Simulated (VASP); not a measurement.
# K3Ag (Pm-3m) in VASP: settings compared

The runs below take K3Ag through single point, with PBEsol, BLYP, r2SCAN.

Program: VASP 6.6.1. These are calculated values, not measurements. Logs are shortened: lines on timing, memory, paths and dates and some standing lists are left out, and cuts for length are marked.

## Step 1: The cell of the first run

It takes space group Pm-3m (No. 221, cubic). The conventional cell has a = 5.778 Å, b = 5.778 Å, c = 5.778 Å, α = 90.00°, β = 90.00°, γ = 90.00°. K (site symmetry 4/mmm) has 8 K at 4.09 Å and 4 Ag at 4.09 Å within 5.4 Å. Ag (site symmetry m-3m) has 12 K at 4.09 Å within 5.4 Å.

## Step 2: Single point, PBEsol

Contents of INCAR:

```
SYSTEM = K3Ag
  PREC = Accurate
  ENCUT = 500
  EDIFF = 1E-6
  ISMEAR = -1
  SIGMA = 0.1
  LREAL = .FALSE.
  LASPH = .TRUE.
  NELM = 120
  ALGO = Normal
  ISIF = 2
  LWAVE = .FALSE.
  LCHARG = .FALSE.
  GGA = PS
  NBANDS = 27
  GGA_COMPAT = .FALSE.
```

Contents of KPOINTS:

```
Automatic mesh
0
G
  5 5 5
  0 0 0
```

Contents of POSCAR:

```
K3Ag
1.0
    5.7777520000      0.0000000000      0.0000000000
    0.0000000000      5.7777520000      0.0000000000
    0.0000000000      0.0000000000      5.7777520000
K Ag
3 1
Direct
    0.5000000000      0.0000000000      0.0000000000
    0.0000000000      0.0000000000      0.5000000000
    0.0000000000      0.5000000000      0.0000000000
    0.5000000000      0.5000000000      0.5000000000
```

Potentials or basis: VASP PAW PBE potentials, release 64 (K_sv, Ag).

Launch:

```bash
$ cat potpaw_PBE.64/K_sv/POTCAR potpaw_PBE.64/Ag/POTCAR > POTCAR
$ mpirun -np 1 vasp_std > vasp.out
```

OUTCAR:

```text
SYSTEM = K3Ag
   PREC = Accurate
   ENCUT = 500
   EDIFF = 1E-6
   ISMEAR = -1
   LREAL = .FALSE.
   LASPH = .TRUE.
   NELM = 120
   ISIF = 2
   GGA = PS

 ion  position               nearest neighbor table
   1  0.500  0.000  0.000-
   2  0.000  0.000  0.500-
   3  0.000  0.500  0.000-
   4  0.500  0.500  0.500-

  LATTYP: Found a simple cubic cell.
 ALAT       =     5.7777520000

  Lattice vectors:

 A1 = (   5.7777520000,   0.0000000000,   0.0000000000)
 A2 = (   0.0000000000,   5.7777520000,   0.0000000000)
 A3 = (   0.0000000000,   0.0000000000,   5.7777520000)

Analysis of symmetry for initial positions (statically):
=====================================================================
 Subroutine PRICEL returns:
 Original cell was already a primitive cell.

 Routine SETGRP: Setting up the symmetry group for a
 simple cubic supercell.

 Subroutine GETGRP returns: Found 48 space group operations
 (whereof 48 operations were pure point group operations)
 out of a pool of 48 trial point group operations.

The static configuration has the point symmetry O_h .

Analysis of symmetry for dynamics (positions and initial velocities):
=====================================================================
 Subroutine PRICEL returns:
 Original cell was already a primitive cell.

 Routine SETGRP: Setting up the symmetry group for a
 simple cubic supercell.

 Subroutine GETGRP returns: Found 48 space group operations
 (whereof 48 operations were pure point group operations)
 out of a pool of 48 trial point group operations.

The dynamic configuration has the point symmetry O_h .

 Subroutine INISYM returns: Found 48 space group operations
 (whereof 48 operations are pure point group operations),
 and found     1 'primitive' translations

----------------------------------------------------------------------------------------

                                     Primitive cell

  volume of cell :     192.8753

  direct lattice vectors                    reciprocal lattice vectors
     5.777752000  0.000000000  0.000000000     0.173077695  0.000000000  0.000000000
     0.000000000  5.777752000  0.000000000     0.000000000  0.173077695  0.000000000
     0.000000000  0.000000000  5.777752000     0.000000000  0.000000000  0.173077695

  length of vectors
     5.777752000  5.777752000  5.777752000     0.173077695  0.173077695  0.173077695

  position of ions in fractional coordinates (direct lattice)
     0.500000000  0.000000000  0.000000000
     0.000000000  0.000000000  0.500000000
     0.000000000  0.500000000  0.000000000
     0.500000000  0.500000000  0.500000000

  ion indices of the primitive-cell ions
   primitive index   ion index
                 1           1
                 2           2
                 3           3
                 4           4

----------------------------------------------------------------------------------------

 KPOINTS: Automatic mesh

Automatic generation of k-mesh.
 Grid dimensions read from file:
 generate k-points for:    5    5    5

 Generating k-lattice:

  Cartesian coordinates                     Fractional coordinates (reciprocal lattice)
     0.034615539  0.000000000  0.000000000     0.200000000  0.000000000  0.000000000
     0.000000000  0.034615539  0.000000000     0.000000000  0.200000000  0.000000000
     0.000000000  0.000000000  0.034615539     0.000000000  0.000000000  0.200000000

  Length of vectors
     0.034615539  0.034615539  0.034615539

  Shift w.r.t. Gamma in fractional coordinates (k-lattice)
     0.000000000  0.000000000  0.000000000

 Subroutine IBZKPT returns following result:
 ===========================================

 Found     10 irreducible k-points:

 Following reciprocal coordinates:
            Coordinates               Weight
  0.000000  0.000000  0.000000      1.000000
  0.200000  0.000000  0.000000      6.000000
  0.400000  0.000000  0.000000      6.000000
  0.200000  0.200000  0.000000     12.000000
  0.400000  0.200000  0.000000     24.000000
  0.400000  0.400000  0.000000     12.000000
  0.200000  0.200000  0.200000      8.000000
  0.400000  0.200000  0.200000     24.000000
  0.400000  0.400000  0.200000     24.000000
  0.400000  0.400000  0.400000      8.000000
   k-points           NKPTS =     10   k-points in BZ     NKDIM =     10   number of bands    NBANDS=     27
   number of dos      NEDOS =    301   number of ions     NIONS =      4
   total plane-waves  NPLWV =  74088
   dimension x,y,z NGX =    42 NGY =   42 NGZ =   42
   dimension x,y,z NGXF=    84 NGYF=   84 NGZF=   84
   ions per type =               3   1
   NGX,Y,Z   is equivalent  to a cutoff of  12.08, 12.08, 12.08 a.u.
   NGXF,Y,Z  is equivalent  to a cutoff of  24.17, 24.17, 24.17 a.u.
 SYSTEM =  K3Ag
   PREC   = accura    normal or accurate (medium, high low for compatibility)
   ISTART =      0    job   : 0-new  1-cont  2-samecut
   ICHARG =      2    charge: 1-file 2-atom 10-const
   ISPIN  =      1    spin polarized calculation?
   LNONCOLLINEAR =      F non collinear calculations
   LSORBIT =      F    spin-orbit coupling
   LASPH  =      T    aspherical Exc in radial PAW
   ENCUT  =  500.0 eV  36.75 Ry    6.06 a.u.  10.53 10.53 10.53*2*pi/ulx,y,z
   NELM   =    120;   NELMIN=  2; NELMDL= -5     # of ELM steps
   EDIFF  = 0.1E-05   stopping-criterion for ELM
   LREAL  =      F    real-space projection
   EDIFFG = 0.1E-04   stopping-criterion for IOM
   NSW    =      0    number of steps for IOM
   IBRION =     -1    ionic relax: 0-MD 1-quasi-New 2-CG
   NFREE  =      0    steps in history (QN), initial steepest desc. (CG)
   ISIF   =      2    stress and relaxation
   ISYM   =      2    0-nonsym 1-usesym 2-fastsym
   POTIM  = 0.5000    time-step for ionic-motion
   TEBEG  =    0.0;   TEEND  =   0.0 temperature during run
   PSTRESS=    0.0 pullay stress
   NELECT =      38.0000    total number of electrons
   NUPDOWN=      -1.0000    fix difference up-down
   EMIN   =  10.00;   EMAX   =-10.00  energy-range for DOS
   EFERMI =   0.00;   METHOD = LEGACY
   ISMEAR =    -1;   SIGMA  =   0.10  broadening in eV -4-tet -1-fermi 0-gaus
   EFERMI_NEDOS =   21; number of points for ismear=-14 and -15
   IALGO  =     38    algorithm
   IMIX   =      4    mixing-type and parameters
     AMIX     =   0.40;   BMIX     =  1.00
     AMIX_MAG =   1.60;   BMIX_MAG =  1.00
  volume/ion in A,a.u.               =      48.22       325.40
  Fermi-wavevector in a.u.,A,eV,Ry     =   0.952600  1.800153 12.346556  0.907446
  Thomas-Fermi vector in A             =   2.081178
   LORBIT       =      0    0 simple, 1 ext, 2 COOP (PROOUT), +10 PAW based schemes
   GGA     = PS    functional components
   LHFCALC =     F    Hartree Fock is set to
   AEXX    =    0.0000 exact exchange contribution
   IVDW    =     0    specifies the selected vdW correction
   LEPSILON=     F    determine dielectric tensor
   LRPA    =     F    only Hartree local field effects (RPA)
 non-spin polarized calculation
  energy-cutoff  :      500.00
  volume of cell :      192.88
 maximum number of plane-waves:      4945
 NGX is ok and might be reduce to    42
   NGX = 21   NGY = 21   NGZ = 21

 number of electron      38.0000012 magnetization

 Free energy of the ion-electron system (eV)
  ---------------------------------------------------
  ext. energy  EPLUGINS =         0.00000000
  ---------------------------------------------------
  free energy    TOTEN  =        -5.99774608 eV

  energy without entropy =       -5.92646391  energy(sigma->0) =       -5.96210499

 E-fermi :   0.7801     XC(G=0):  -6.9033

 val. band max:        0.7052795889   @ k =   0.4000   0.4000   0.0000
 cond. band min:       0.8899879305   @ k =   0.0000   0.0000   0.0000
 fundamental gap:      0.1847083416
 Fermi energy:         0.7800911320

 k-point     1 :       0.0000    0.0000    0.0000
  band No.  band energies     occupation
      1     -30.9652      2.00000
      2     -30.9397      2.00000
      3     -30.9397      2.00000
      4     -14.6071      2.00000
      5     -14.6071      2.00000
      6     -14.6071      2.00000
[... 19 lines left out ...]
     26       3.8825      0.00000
     27       3.8825      0.00000

 k-point     2 :       0.2000    0.0000    0.0000
  band No.  band energies     occupation
      1     -30.9630      2.00000
      2     -30.9418      2.00000
      3     -30.9397      2.00000
      4     -14.5980      2.00000
      5     -14.5980      2.00000
      6     -14.5924      2.00000
[... 19 lines left out ...]
     26       3.9272      0.00000
     27       3.9690      0.00000

 k-point     3 :       0.4000    0.0000    0.0000
  band No.  band energies     occupation
      1     -30.9580      2.00000
      2     -30.9468      2.00000
      3     -30.9397      2.00000
      4     -14.5801      2.00000
      5     -14.5801      2.00000
      6     -14.5537      2.00000
[... 19 lines left out ...]
     26       3.8928      0.00000
     27       4.1498      0.00000

 k-point     4 :       0.2000    0.2000    0.0000
  band No.  band energies     occupation
      1     -30.9610      2.00000
      2     -30.9426      2.00000
      3     -30.9408      2.00000
      4     -14.6069      2.00000
      5     -14.5886      2.00000
      6     -14.5648      2.00000
[... 19 lines left out ...]
     26       4.0544      0.00000
     27       4.0915      0.00000
[... 96 lines left out ...]
      4     -14.6265      2.00000
      5     -14.5418      2.00000
      6     -14.5393      2.00000
[... 19 lines left out ...]
     26       4.4070      0.00000
     27       4.6198      0.00000

 k-point     9 :       0.4000    0.4000    0.2000
  band No.  band energies     occupation
      1     -30.9515      2.00000
      2     -30.9473      2.00000
      3     -30.9455      2.00000
      4     -14.6470      2.00000
      5     -14.5611      2.00000
      6     -14.5345      2.00000
[... 19 lines left out ...]
     26       4.8266      0.00000
     27       4.9232      0.00000

 k-point    10 :       0.4000    0.4000    0.4000
  band No.  band energies     occupation
      1     -30.9497      2.00000
      2     -30.9472      2.00000
      3     -30.9472      2.00000
      4     -14.6797      2.00000
      5     -14.5616      2.00000
      6     -14.5598      2.00000
[... 19 lines left out ...]
     26       5.3023      0.00000
     27       5.3030      0.00000

------------------------ aborting loop because EDIFF is reached ----------------------------------------

  FORCE on cell =-STRESS in cart. coord.  units (eV):
  Direction    XX          YY          ZZ          XY          YZ          ZX
  --------------------------------------------------------------------------------------
  -------------------------------------------------------------------------------------
  Total       -0.5275221     -0.5275221     -0.5275221     -0.0000000     -0.0000000      0.0000000
  in kB       -4.3820220     -4.3820220     -4.3820220     -0.0000000     -0.0000000      0.0000000
  external PRESSURE =      -4.3820220 kB  Pullay stress =       0.0000000 kB

 VOLUME and BASIS-vectors are now :
 -----------------------------------------------------------------------------
  energy-cutoff  :      500.00
  volume of cell :      192.88
      direct lattice vectors                 reciprocal lattice vectors
     5.777752000  0.000000000  0.000000000     0.173077695  0.000000000  0.000000000
     0.000000000  5.777752000  0.000000000     0.000000000  0.173077695  0.000000000
     0.000000000  0.000000000  5.777752000     0.000000000  0.000000000  0.173077695

 POSITION                                       TOTAL-FORCE (eV/Angst)
 -----------------------------------------------------------------------------------
      2.88888      0.00000      0.00000         0.000000      0.000000      0.000000
      0.00000      0.00000      2.88888         0.000000      0.000000      0.000000
      0.00000      2.88888      0.00000         0.000000      0.000000      0.000000
      2.88888      2.88888      2.88888         0.000000      0.000000      0.000000
 -----------------------------------------------------------------------------------
    total drift:                                0.000000      0.000000     -0.000000

  FREE ENERGIE OF THE ION-ELECTRON SYSTEM (eV)
  ---------------------------------------------------
  free  energy   TOTEN  =        -5.9977460779 eV

  energy  without entropy=       -5.9264639076  energy(sigma->0) =       -5.96210499
```

It took 30 s on 1 thread of Intel Xeon Platinum 8375C at 2.90GHz (Ice Lake), shared host; peak memory 0.27 GiB.

Results:

| Item | Value |
| --- | --- |
| Free energy | -5.9977 eV |
| Pressure | -0.4 GPa |
| Band gap on the k mesh | zero (bands 19 and 20 overlap by 0.23 eV) |

Levels at points of the mesh, in eV from the Fermi level:
```tsv
k point	band 16	band 17	band 18	band 19	band 20	band 21	band 22	band 23
(0.00, 0.00, 0.00)	-3.78	-3.78	-3.05	0.11	1.91	1.91	1.91	2.06
```

Caveat: the PAW data sets were made with another functional, which shifts forces and pressure a little.

## Step 3: Single point, BLYP

Contents of INCAR:

```
AGGAC = 1.0
AGGAX = 1.0
ALDAC = 0.0
ALDAX = 1.0
ALGO = Normal
EDIFF = 1E-6
ENCUT = 500
GGA = B5
GGA_COMPAT = F
ISIF = 2
ISMEAR = -1
LASPH = T
LCHARG = F
LREAL = F
LWAVE = F
NBANDS = 27
NELM = 120
PREC = Accurate
SIGMA = 0.1
```

Contents of KPOINTS:

```
k-points
0
Gamma
  5 5 5
```

POSCAR is that of step 2.

Potentials or basis: VASP PAW PBE potentials, release 64 (K_sv, Ag).

Launch:

```bash
$ cat potpaw_PBE.64/K_sv/POTCAR potpaw_PBE.64/Ag/POTCAR > POTCAR
$ mpirun -np 1 vasp_std > vasp.out
```

It took 55 s on 1 thread of Intel Xeon Platinum 8375C at 2.90GHz (Ice Lake), shared host; peak memory 0.27 GiB.

The run converged. Its results:

```
Free energy            : -4.4421 eV
Pressure               : 0.3 GPa
Band gap on the k mesh : zero (bands 19 and 20 overlap by 0.19 eV)
```

Levels at points of the mesh, in eV from the Fermi level:
```tsv
k point	band 16	band 17	band 18	band 19	band 20	band 21	band 22	band 23
(0.00, 0.00, 0.00)	-3.90	-3.90	-3.08	-0.04	1.91	1.91	1.91	2.12
```

Caveat: the PAW data sets were made with another functional, which shifts forces and pressure a little.

## Step 4: Single point, r2SCAN

POSCAR is that of step 3.

Contents of INCAR.step1:

```
SYSTEM = K3Ag
  ALGO = Normal
  EDIFF = 1E-5
  ENCUT = 550
  GGA = PE
  GGA_COMPAT = .False.
  ISMEAR = -1
  LASPH = .True.
  LCHARG = .False.
  LREAL = .False.
  LWAVE = .True.
  NBANDS = 27
  NELM = 120
  PREC = Accurate
  SIGMA = 0.1
```

Contents of INCAR.step2:

```
SYSTEM = K3Ag
  ALGO = Normal
  EDIFF = 1E-6
  ENCUT = 550
  GGA_COMPAT = .False.
  ISIF = 2
  ISMEAR = -1
  ISTART = 1
  LASPH = .True.
  LCHARG = .False.
  LMIXTAU = .True.
  LREAL = .False.
  LWAVE = .False.
  METAGGA = R2SCAN
  NBANDS = 27
  NELM = 120
  PREC = Accurate
  SIGMA = 0.1
```

Contents of KPOINTS:

```
k-points
0
Gamma
  5 5 5
  0 0 0
```

Potentials or basis: VASP PAW PBE potentials, release 64 (K_sv, Ag).

Launch:

```bash
$ cat potpaw_PBE.64/K_sv/POTCAR potpaw_PBE.64/Ag/POTCAR > POTCAR
$ cp INCAR.step1 INCAR
$ mpirun -np 1 vasp_std > vasp.out
$ cp INCAR.step2 INCAR
$ mpirun -np 1 vasp_std > vasp.out
```

OUTCAR:

```text
SYSTEM = K3Ag
   EDIFF = 1E-6
   ENCUT = 550
   ISIF = 2
   ISMEAR = -1
   ISTART = 1
   LASPH = .True.
   LREAL = .False.
   METAGGA = R2SCAN
   NELM = 120
   PREC = Accurate

 ion  position               nearest neighbor table
   1  0.500  0.000  0.000-
   2  0.000  0.000  0.500-
   3  0.000  0.500  0.000-
   4  0.500  0.500  0.500-

  LATTYP: Found a simple cubic cell.
 ALAT       =     5.7777520000

  Lattice vectors:

 A1 = (   5.7777520000,   0.0000000000,   0.0000000000)
[... 474 lines left out ...]

  FORCE on cell =-STRESS in cart. coord.  units (eV):
  Direction    XX          YY          ZZ          XY          YZ          ZX
  --------------------------------------------------------------------------------------
  -------------------------------------------------------------------------------------
  Total       -0.1974052     -0.1974052     -0.1974052      0.0000000      0.0000000      0.0000000
  in kB       -1.6398063     -1.6398063     -1.6398063      0.0000000      0.0000000      0.0000000
  external PRESSURE =      -1.6398063 kB  Pullay stress =       0.0000000 kB

 VOLUME and BASIS-vectors are now :
 -----------------------------------------------------------------------------
  energy-cutoff  :      550.00
  volume of cell :      192.88
      direct lattice vectors                 reciprocal lattice vectors
     5.777752000  0.000000000  0.000000000     0.173077695  0.000000000  0.000000000
     0.000000000  5.777752000  0.000000000     0.000000000  0.173077695  0.000000000
     0.000000000  0.000000000  5.777752000     0.000000000  0.000000000  0.173077695

 POSITION                                       TOTAL-FORCE (eV/Angst)
 -----------------------------------------------------------------------------------
      2.88888      0.00000      0.00000         0.000000      0.000000      0.000000
      0.00000      0.00000      2.88888         0.000000      0.000000      0.000000
      0.00000      2.88888      0.00000         0.000000      0.000000      0.000000
      2.88888      2.88888      2.88888         0.000000      0.000000      0.000000
 -----------------------------------------------------------------------------------
    total drift:                                0.000000     -0.000000      0.000000

  FREE ENERGIE OF THE ION-ELECTRON SYSTEM (eV)
  ---------------------------------------------------
  free  energy   TOTEN  =       -38.7694319166 eV

  energy  without entropy=      -38.7065790756  energy(sigma->0) =      -38.73800550
```

OUTCAR.step1:

```text
SYSTEM = K3Ag
   EDIFF = 1E-5
   ENCUT = 550
   GGA = PE
   ISMEAR = -1
   LASPH = .True.
   LREAL = .False.
   NELM = 120
[... 509 lines left out ...]
      0.00000      0.00000      2.88888         0.000000      0.000000      0.000000
      0.00000      2.88888      0.00000         0.000000      0.000000      0.000000
      2.88888      2.88888      2.88888         0.000000      0.000000      0.000000
 -----------------------------------------------------------------------------------
    total drift:                                0.000000     -0.000000      0.000000

  FREE ENERGIE OF THE ION-ELECTRON SYSTEM (eV)
  ---------------------------------------------------
  free  energy   TOTEN  =        -5.4827026263 eV

  energy  without entropy=       -5.4127271391  energy(sigma->0) =       -5.44771488
```

It took 2.4 min on 1 thread of Intel Xeon Platinum 8375C at 2.90GHz (Ice Lake), shared host; peak memory 0.38 GiB.

What came out:

| Quantity | Value |
| --- | --- |
| Free energy | -38.7694 eV |
| Pressure | -0.2 GPa |
| Band gap on the k mesh | zero (bands 19 and 20 overlap by 0.23 eV) |

Caveat: the PAW data sets were made with another functional, which shifts forces and pressure a little.

## Step 5: The runs side by side

| level | cutoff (eV) | gap on the mesh (eV) | pressure (GPa) |
| --- | --- | --- | --- |
| PBEsol | 500 | none | -0.4 |
| BLYP | 500 | none | 0.3 |
| r2SCAN | 550 | none | -0.2 |

Alike in all rows: task single point; potentials or basis VASP PAW PBE potentials, release 64 (K_sv, Ag); no spin polarisation; cell as given; k mesh 5 × 5 × 5; smearing fermi-dirac 0.1 eV.

The pressure there spans -0.4 GPa (PBEsol) to 0.3 GPa (BLYP); a positive pressure means that this level wants a larger cell, a negative one a smaller.

Caveats: the PAW data sets were made with another functional, which shifts forces and pressure a little.

Total energies depend on the potentials used, so only differences within one code and one set of settings carry meaning.
